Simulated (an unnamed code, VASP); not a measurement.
# Li3SI: VASP beside the unnamed code

Wanted: the spread between two codes on one cell, functional and k mesh. The cell is taken from a series of runs on this material, whose earlier steps may have relaxed, scaled, displaced or heated it; both programs get it as it stands.

Method: plane waves, with VASP 6.6.1 beside it; LDA, in the unnamed code.

The structure was built from a prototype and need not be the compound's stable phase.

## (1) Set-up

Symmetry: Pm-3m, No. 221, cubic system. Conventional cell: a = 4.427 Å, b = 4.427 Å, c = 4.427 Å, α = 90.00°, β = 90.00°, γ = 90.00°. I has 12 Li at 3.13 Å nearest. Nearest to S lie 6 Li at 2.21 Å. Nearest to Li lie 2 S at 2.21 Å and 4 I at 3.13 Å and 8 Li at 3.13 Å. As first built, before any earlier steps moved the atoms or strained the cell (in the runner's words): all Br replaced by I and O replaced by S in the Pm-3m structure of Li3BrO. Farther neighbours and most contacts between anions are not listed.

As a file:

```cif
data_structure
_symmetry_space_group_name_H-M 'P 1'
_symmetry_Int_Tables_number 1
_cell_length_a 4.4274
_cell_length_b 4.4274
_cell_length_c 4.4274
_cell_angle_alpha 90.000
_cell_angle_beta 90.000
_cell_angle_gamma 90.000
_cell_volume 86.79
loop_
_atom_site_label
_atom_site_type_symbol
_atom_site_fract_x
_atom_site_fract_y
_atom_site_fract_z
_atom_site_occupancy
I1 I 0.50000 0.50000 0.50000 1
S2 S 0.00000 0.00000 0.00000 1
Li3 Li 0.00000 0.00000 0.50000 1
Li4 Li 0.00000 0.50000 0.00000 1
Li5 Li 0.50000 0.00000 0.00000 1
```

## (2) the unnamed code: relaxation of cell and atoms, LDA

The unnamed code runs on its default PAW (the set named soft_2) files.

The relaxed volume is the usual yardstick between codes: in a stiff, nearly cubic crystal its relative difference is about their pressure difference at one cell divided by the bulk modulus.

The input, input.yaml:

```yaml
crystal:
  lattice:
    - [4.42744421, 0.0, 0.0]
    - [0.0, 4.42744421, 0.0]
    - [0.0, 0.0, 4.42744421]
  atoms:
    - { symbol: I, position: [0.5, 0.5, 0.5] }
    - { symbol: S, position: [0.0, 0.0, 0.0] }
    - { symbol: Li, position: [0.0, 0.0, 0.5] }
    - { symbol: Li, position: [0.0, 0.5, 0.0] }
    - { symbol: Li, position: [0.5, 0.0, 0.0] }
kpoints:
  mp_grid: { grid: [5, 5, 5] }
scf:
  occupations: { method: fermi_dirac, width: 0.05 }
hamiltonian:
  xc: lda
output:
  forces: true
  stress: true
relax:
  f_tol: 0.02
  max_steps: 50
  cell: {}
```

Launch:

```console
dft run input.yaml --threads 1 --pin off --max-ram 4096MiB --backend cpu --events-out ev --progress --plain --runs-dir out
```

Numbers of over 12 decimals in the logs are rounded to 6 here.

The program printed:

```text
Engine: dft, x86_64-unknown-linux-gnu
Pseudopotentials: kind: paw
Pseudopotential: I, paw, valence charge 17, recommended cutoff 420 eV (normal), I.paw
Pseudopotential: S, paw, valence charge 6, recommended cutoff 420 eV (normal), S.paw
Pseudopotential: Li, paw, valence charge 3, recommended cutoff 420 eV (normal), Li.paw
Functional definition: SPW92
  exchange = slater_x
  correlation = pw_c
Crystal: 5 atoms, lattice volume = 86.788 Å³
Basis set: ecut = 420 eV, 1743 PW (Γ)
Bands: 21, of which v1, the nominal top of the filled ones, is band 16 counted from 1 (15 counted from 0)
Symmetry: 48 space group operations
Space group: Pm-3m (ITA 221), of the structure as read, at distance tolerance 4.4e-5 Å
k-points: 10 of 125
Non-local potential: I, projectors of the file, l = 0: 2, l = 1: 2, l = 2: 2, l = 3: 2
Non-local potential: S, projectors of the file, l = 0: 2, l = 1: 2, l = 2: 2
Non-local potential: Li, projectors of the file, l = 0: 3, l = 1: 2, l = 2: 1
PAW form: soft (Blöchl's): semilocal exchange-correlation on the pseudo side does not see the compensation charge
PAW frozen core: I, regenerated for the run's functional, and the local potential with it (the file was generated under x = pbe(κ = 0.804, μ = 0.219515), c = pbe(β = 0.066725))
PAW frozen core: S, regenerated for the run's functional, and the local potential with it (the file was generated under x = pbe(κ = 0.804, μ = 0.219515), c = pbe(β = 0.066725))
PAW one-centre angular grid: I, 590 points (default); XC on 64 Gauss nodes
PAW one-centre angular grid: S, 110 points (default); XC on 64 Gauss nodes
PAW one-centre angular grid: Li, 110 points (default); XC on 64 Gauss nodes
Initial density: superposition of atomic densities (neutral atoms: chi_scale 0, normalization atom), corrected by the library's trained network
Initial wavefunctions: pseudopotential atomic-orbital guess
Functional: x = slater, c = lda
SCF iter   1: F=—  HF=-8836.536322 eV  |F-HF|=—  |Δ(HF+E_count)|=         —  Δρ=5.59e-3  dr2=1.07e-2  ethr=1.77e-3  ⟨swp⟩=6.7  Hψ=1182  notcnv=0
preconditioner: auto → Resta (q_TF=auto, 2.310 Å⁻¹)  ε∞=3.4  [insulator: Δε(μ)=3.418 eV  Ē_g=10.189 eV  σ=0.050 eV  W_gap=1.00  n_scr=18 (ndim 8)  ℏωp=15.9 eV  f_vac=0.000  D(μ)=0.00/eV (n_scr^D=0)  ε∞_Penn≈3.4]
SCF iter   2: F=—  HF=-8836.522201 eV  |F-HF|=—  |Δ(HF+E_count)|=   1.41e-2  Δρ=2.82e-3  dr2=3.13e-3  ethr=3.35e-5  ⟨swp⟩=2.0  Hψ=435  notcnv=0  defer=7
SCF iter   3: F=—  HF=-8836.519495 eV  |F-HF|=—  |Δ(HF+E_count)|=   2.71e-3  Δρ=4.13e-4  dr2=1.09e-4  ethr=9.78e-6  ⟨swp⟩=2.4  Hψ=363  notcnv=0  defer=9
SCF iter   4: F=—  HF=-8836.519492 eV  |F-HF|=—  |Δ(HF+E_count)|=   3.16e-6  Δρ=1.07e-4  dr2=1.39e-5  ethr=3.42e-7  ⟨swp⟩=2.0  Hψ=353  notcnv=0  defer=9
SCF iter   5: F=—  HF=-8836.519484 eV  |F-HF|=—  |Δ(HF+E_count)|=   7.89e-6  Δρ=2.58e-5  dr2=6.47e-7  ethr=4.34e-8  ⟨swp⟩=2.0  Hψ=357  notcnv=0  defer=9
SCF iter   6: F=-8836.519484 eV  HF=-8836.519484 eV  |F-HF|=1.82e-10  |Δ(HF+E_count)|=   1.23e-7  Δρ=5.35e-6  dr2=1.94e-8  ethr=3.13e-10  ⟨swp⟩=5.0  Hψ=750  notcnv=0
SCF 1 converged in 6 iterations: F = -8836.519484 eV  dr2 = 1.94e-8
  greatest PAW one-centre occupation: 1.000 electrons in one spin orbital (limit 2), on the Li atom at site 4 (counted from 0), in its partial waves of l = 0
relax step   1: F+E_penalty+E_count = -8836.51948397 eV  Δ(F+E_penalty+E_count) = +0.000e0 eV  max|allowed force component| = 7.811e-29 eV/Å  Δτ_max = 0.0000 Å  P = +4.974 GPa  Ω = 86.788 Å³  (6 SCF iters, dr2 threshold 1.00e-7 eV, accepted)
[...]
relax step   2: F+E_penalty+E_count = -8836.64975655 eV  Δ(F+E_penalty+E_count) = -1.303e-1 eV  max|allowed force component| = 4.316e-29 eV/Å  Δτ_max = 0.0000 Å  P = +1.784 GPa  Ω = 93.170 Å³  energy of the carried Pulay correction = -7.276e-4 eV  (6 SCF iters, dr2 threshold 5.00e-7 eV, accepted)
[...]
relax step   3: F+E_penalty+E_count = -8836.67425858 eV  Δ(F+E_penalty+E_count) = -2.450e-2 eV  max|allowed force component| = 1.936e-30 eV/Å  Δτ_max = 0.0000 Å  P = +0.269 GPa  Ω = 97.162 Å³  energy of the carried Pulay correction = -1.157e-3 eV  (5 SCF iters, dr2 threshold 5.00e-7 eV, accepted)
[...]
relax step   4: F+E_penalty+E_count = -8836.67484837 eV  Δ(F+E_penalty+E_count) = -5.898e-4 eV  max|allowed force component| = 4.980e-30 eV/Å  Δτ_max = 0.0000 Å  P = +0.019 GPa  Ω = 97.908 Å³  energy of the carried Pulay correction = -1.235e-3 eV  (5 SCF iters, dr2 threshold 1.81e-7 eV, accepted)
[...]
relax step   5: F+E_penalty+E_count = -8836.67589552 eV  Δ(F+E_penalty+E_count) = -1.047e-3 eV  max|allowed force component| = 3.334e-30 eV/Å  Δτ_max = 0.0000 Å  P = +0.015 GPa  Ω = 97.908 Å³  stress off target by 1.47e-2 GPa  SCF on the basis re-selected at this cell (its energy is not comparable with the rows above)  (5 SCF iters)
basis re-selected at this cell: Δ(F+E_penalty+E_count) = -1.047e-3 eV, ΔP = -0.005 GPa vs the last step (what re-selecting the basis moved, of the pressure what is left beyond the Pulay correction that the steps carried, after the strain that the cell walked since its last selection, with what the two solves' SCF thresholds leave and, on support functions, any second-order correction that the steps lacked; it is no measure of the basis error at this ecutwfc). The dense FFT grid was sized anew with the basis: this SCF ran on 32×32×32 points, the steps before it on 30×30×30, so part of this shift can come from that change (see relax.cell in the input reference). [rest of the remark cut]
SCF converged after 5 iterations
Free energy (F): -8836.675896 eV
Harris-Foulkes:  -8836.675896 eV  (|F-HF|=5.46e-12)
Internal energy: -8836.675896 eV  (E = F + TS)
E sigma→0 (E₀):  -8836.675896 eV
Fermi energy:    5.277565 eV
--- Per-component energies (eV) ---
  E_band       = -648.894824
  E_kinetic    = 365.849822
  E_local      = -2554.565557  (includes V_loc(G=0)·N_el)
  E_nonlocal   = -154.936527
  E_hartree    = 1207.918585
  E_xc         = -257.559530
  E_vxc        = -260.721454  (∫ρ·V_xc dr)
  E_paw        = -5284.846359  (= ΣΔE_a)
  E_vpaw       = -460.358399  (= ΣTr[D̂ρ^β])
  E_aug_tail   = 0.000126  (compensation charges beyond the density's cutoff)
  E_ewald      = -2159.470867
  E_core_change = 0.934413  (= ΣΔE_core)
  E_smearing   = -0.000000  (= −TS)
  E_closure    = 0.000000  (closes the sum)
  Σ components = -8836.675896   (vs F -8836.675896, Δ=0.00e0)
--- Forces (eV/Å), atoms counted from 1 ---
  atom   1  I      0.00000000     0.00000000    -0.00000000
  atom   2  S      0.00000000     0.00000000     0.00000000
  atom   3  Li    -0.00000000     0.00000000    -0.00000000
  atom   4  Li    -0.00000000     0.00000000    -0.00000000
  atom   5  Li     0.00000000    -0.00000000    -0.00000000
  max |Σ_I F_I| component: 4.91e-30 eV/Å
--- Stress (GPa, compression-positive) ---
        0.014670      -0.000000      -0.000000
       -0.000000       0.014670      -0.000000
       -0.000000      -0.000000       0.014670
  P = ⅓ Tr σ = 0.0147 GPa (0.147 kbar)
--- Relaxed structure (4 steps of the walk, 4 accepted, 1 SCFs on fresh bases) ---
  F+E_penalty+E_count = -8836.67589552 eV   max|allowed force component| = 3.334e-30 eV/Å   (the final SCF, on the basis selected at the relaxed cell)
  cell:  # Å, volume = 97.9078 Å³
    - [4.608989, 0, 0]
    - [0, 4.608989, 0]
    - [0, 0, 4.608989]
  atoms:
    - { symbol: I, position: [0.5, 0.5, 0.5] }
    - { symbol: S, position: [0, 0, 0] }
    - { symbol: Li, position: [0, 0, 0.5] }
    - { symbol: Li, position: [0, 0.5, 0] }
    - { symbol: Li, position: [0.5, 0, 0] }
```

Elapsed: 5.5 s, on 1 thread of Intel Xeon Platinum 8488C (Sapphire Rapids), shared host; peak memory 0.4 GiB.

## (3) VASP: relaxation of cell and atoms, LDA

The same cell, functional (in two slightly different forms), mesh and smearing now go to VASP, with its own data sets.

Lines of VASP's logs that name or quote its potential files are left out.

The input, INCAR:

```
PREC = Accurate ; ENCUT = 600
EDIFF = 1E-6 ; ISMEAR = -1
SIGMA = 0.05 ; LREAL = F
LASPH = T ; NELM = 80
ALGO = Normal ; ISIF = 3
LWAVE = F ; LCHARG = F
GGA = CA ; IBRION = 2
NSW = 70 ; EDIFFG = -0.02
```

The input, POSCAR:

```
Li3SI
1.0
    4.4274442100      0.0000000000      0.0000000000
    0.0000000000      4.4274442100      0.0000000000
    0.0000000000      0.0000000000      4.4274442100
I S Li
1 1 3
Direct
    0.5000000000      0.5000000000      0.5000000000
    0.0000000000      0.0000000000      0.0000000000
    0.0000000000      0.0000000000      0.5000000000
    0.0000000000      0.5000000000      0.0000000000
    0.5000000000      0.0000000000      0.0000000000
```

The input, KPOINTS:

```
Automatic mesh
0
Gamma
  5 5 5
```

The projector-augmented-wave data sets are I, S and Li_sv (LDA family, release 64).

Launch:

```console
mpirun -np 1 vasp_std > vasp.out
```

The program printed:

```text
[banner, memory and clock lines left out]
POSCAR found type information on POSCAR I S Li
 POSCAR found :  3 types and       5 ions
 LDA part: xc-table for (Slater(with rela. corr.)+CA(PZ))
 , standard interpolation
 POSCAR, INCAR and KPOINTS ok, starting setup
 FFT: planning ... GRIDC
 FFT: planning ... GRID_SOFT
 FFT: planning ... GRID
 WAVECAR not read
 entering main loop
N       E                     dE             d eps       ncg     rms          rms(c)
DAV:   1     0.120288147924E+03    0.12029E+03   -0.10720E+04   300   0.155E+03
DAV:   2    -0.396281492249E+01   -0.12425E+03   -0.12224E+03   370   0.315E+02
DAV:   3    -0.199273797435E+02   -0.15965E+02   -0.15926E+02   579   0.741E+01
DAV:   4    -0.205001173182E+02   -0.57274E+00   -0.57225E+00   449   0.197E+01
DAV:   5    -0.205406624620E+02   -0.40545E-01   -0.40545E-01   471   0.375E+00    0.600E+00
DAV:   6    -0.191936373765E+02    0.13470E+01   -0.27905E+00   356   0.852E+00    0.488E+00
DAV:   7    -0.190572766226E+02    0.13636E+00   -0.15528E+00   396   0.668E+00    0.242E+00
DAV:   8    -0.190491013098E+02    0.81753E-02   -0.15525E-01   384   0.241E+00    0.169E+00
DAV:   9    -0.190423364689E+02    0.67648E-02   -0.13109E-02   412   0.787E-01    0.343E-01
DAV:  10    -0.190409309101E+02    0.14056E-02   -0.65648E-03   438   0.492E-01    0.193E-01
DAV:  11    -0.190409291548E+02    0.17554E-05   -0.88935E-04   405   0.185E-01    0.619E-02
DAV:  12    -0.190409320471E+02   -0.28923E-05   -0.60288E-05   408   0.475E-02    0.543E-02
DAV:  13    -0.190409320623E+02   -0.15233E-07   -0.12173E-05   414   0.207E-02    0.914E-03
DAV:  14    -0.190409315712E+02    0.49111E-06   -0.34162E-06   320   0.109E-02
   1 F= -.19040932E+02 E0= -.19040932E+02  d E =-.190409E+02
[...]
2 F= -.19176306E+02 E0= -.19176306E+02  d E =-.135374E+00
[...]
3 F= -.19195615E+02 E0= -.19195615E+02  d E =-.154684E+00
       N       E                     dE             d eps       ncg     rms          rms(c)
DAV:   1    -0.191986860417E+02   -0.30709E-02   -0.50519E-02   314   0.140E+00    0.350E-01
DAV:   2    -0.191965002340E+02    0.21858E-02   -0.71385E-03   394   0.581E-01    0.156E-01
DAV:   3    -0.191960388326E+02    0.46140E-03   -0.14061E-03   349   0.194E-01    0.858E-02
DAV:   4    -0.191960119282E+02    0.26904E-04   -0.77425E-05   386   0.602E-02    0.583E-02
DAV:   5    -0.191960015110E+02    0.10417E-04   -0.16137E-05   512   0.260E-02    0.163E-02
DAV:   6    -0.191960018431E+02   -0.33208E-06   -0.36521E-06   327   0.129E-02
   4 F= -.19196002E+02 E0= -.19196002E+02  d E =-.155070E+00
[... lines that VASP prints between these steps are left out, but for these:]
 ZBRENT: interpolating
 reached required accuracy - stopping structural energy minimisation
```

(Continued in part 2 of 2.)

[Lines on the potential files, build, host, timing and source positions are cut from VASP's logs without a mark.]

[Logs are printed without paths, hosts, clocks, repeated set-up lines and the standing remarks that a program may print on its own settings, such as how far it seeks lower states.]

[Hosts, paths, dates, database ids (printed as entryN), source tags and the programs' standing remarks are cut or masked in the printed files.]

[VASP runs that did not converge can be left out without a line of their own.]
